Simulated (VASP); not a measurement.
Set up this calculation in VASP 6.6.1, as the native input.

```yaml
Task: optical spectrum
Functional: optB88-vdW
Potentials_or_basis: VASP PAW PBE potentials, release 64 (Li_sv, Mg)
Cutoff: 520 eV
k_mesh: 6 × 6 × 3
Occupations: fermi-dirac, width 0.005 eV
Spin: no spin polarisation
Further_INCAR_settings: ALGO = Normal; EDIFF = 1e-06; NBANDS = 33
```

The structure of LiMg3 lies in POSCAR:

```
LiMg3
4.4111
    0.999992972274      0.000000000000      0.000000000000
    0.000000000000      0.999992972274      0.000000000000
    0.000000000000      0.000000000000      1.999985944549
Li Mg
2 6
Direct
    0.0022622400      0.0102718400      0.9963949500
    0.0022622400      0.0102718400      0.4963949500
    0.5022622400      0.5102718400      0.9963949500
    0.5022622400      0.5102718400      0.4963949500
    0.5022622400      0.0102718400      0.2463949500
    0.5022622400      0.0102718400      0.7463949500
    0.0022622400      0.5102718400      0.2463949500
    0.9841642900      0.4280971500      0.7752353200
```

The cell comes from a database or a generator and needn't be the stable form of this composition.

One way to write it, as run:

INCAR

```
PREC = Accurate ; ENCUT = 520
EDIFF = 1E-6 ; ISMEAR = -1
SIGMA = 0.005 ; LREAL = False
LASPH = True ; NELM = 80
ALGO = Normal ; ISIF = 2
LWAVE = False ; LCHARG = False
GGA = BO ; LUSE_VDW = True
AGGAC = 0.0 ; PARAM1 = 0.1833333333
PARAM2 = 0.22 ; LOPTICS = True
NBANDS = 33 ; NEDOS = 1000
CSHIFT = 0.05
```

KPOINTS

```
regular mesh
0
Gamma
  6 6 3
```

Potentials or basis: VASP PAW PBE potentials, release 64 (Li_sv, Mg).

Launch:

```console
$ cat potpaw_PBE.64/Li_sv/POTCAR potpaw_PBE.64/Mg/POTCAR > POTCAR
$ mpirun -np 1 vasp_std > vasp.out
```

It gave:

| Property | Result |
| --- | --- |
| Largest force | 1.204 eV/Å |
| Band gap on the k mesh | none (metal or under the smearing width) |

Caveat: spectra need much finer meshes, so this one isn't converged; independent-particle spectra lack excitons; the intraband (Drude) part of a metal's response may be missing; the PAW data sets were made with another functional, which shifts forces and pressure a little.

Run time: 5.2 min on 1 thread of Intel(R) Xeon(R) Platinum 8488C (Sapphire Rapids) (shared host), peak memory 0.88 GiB.
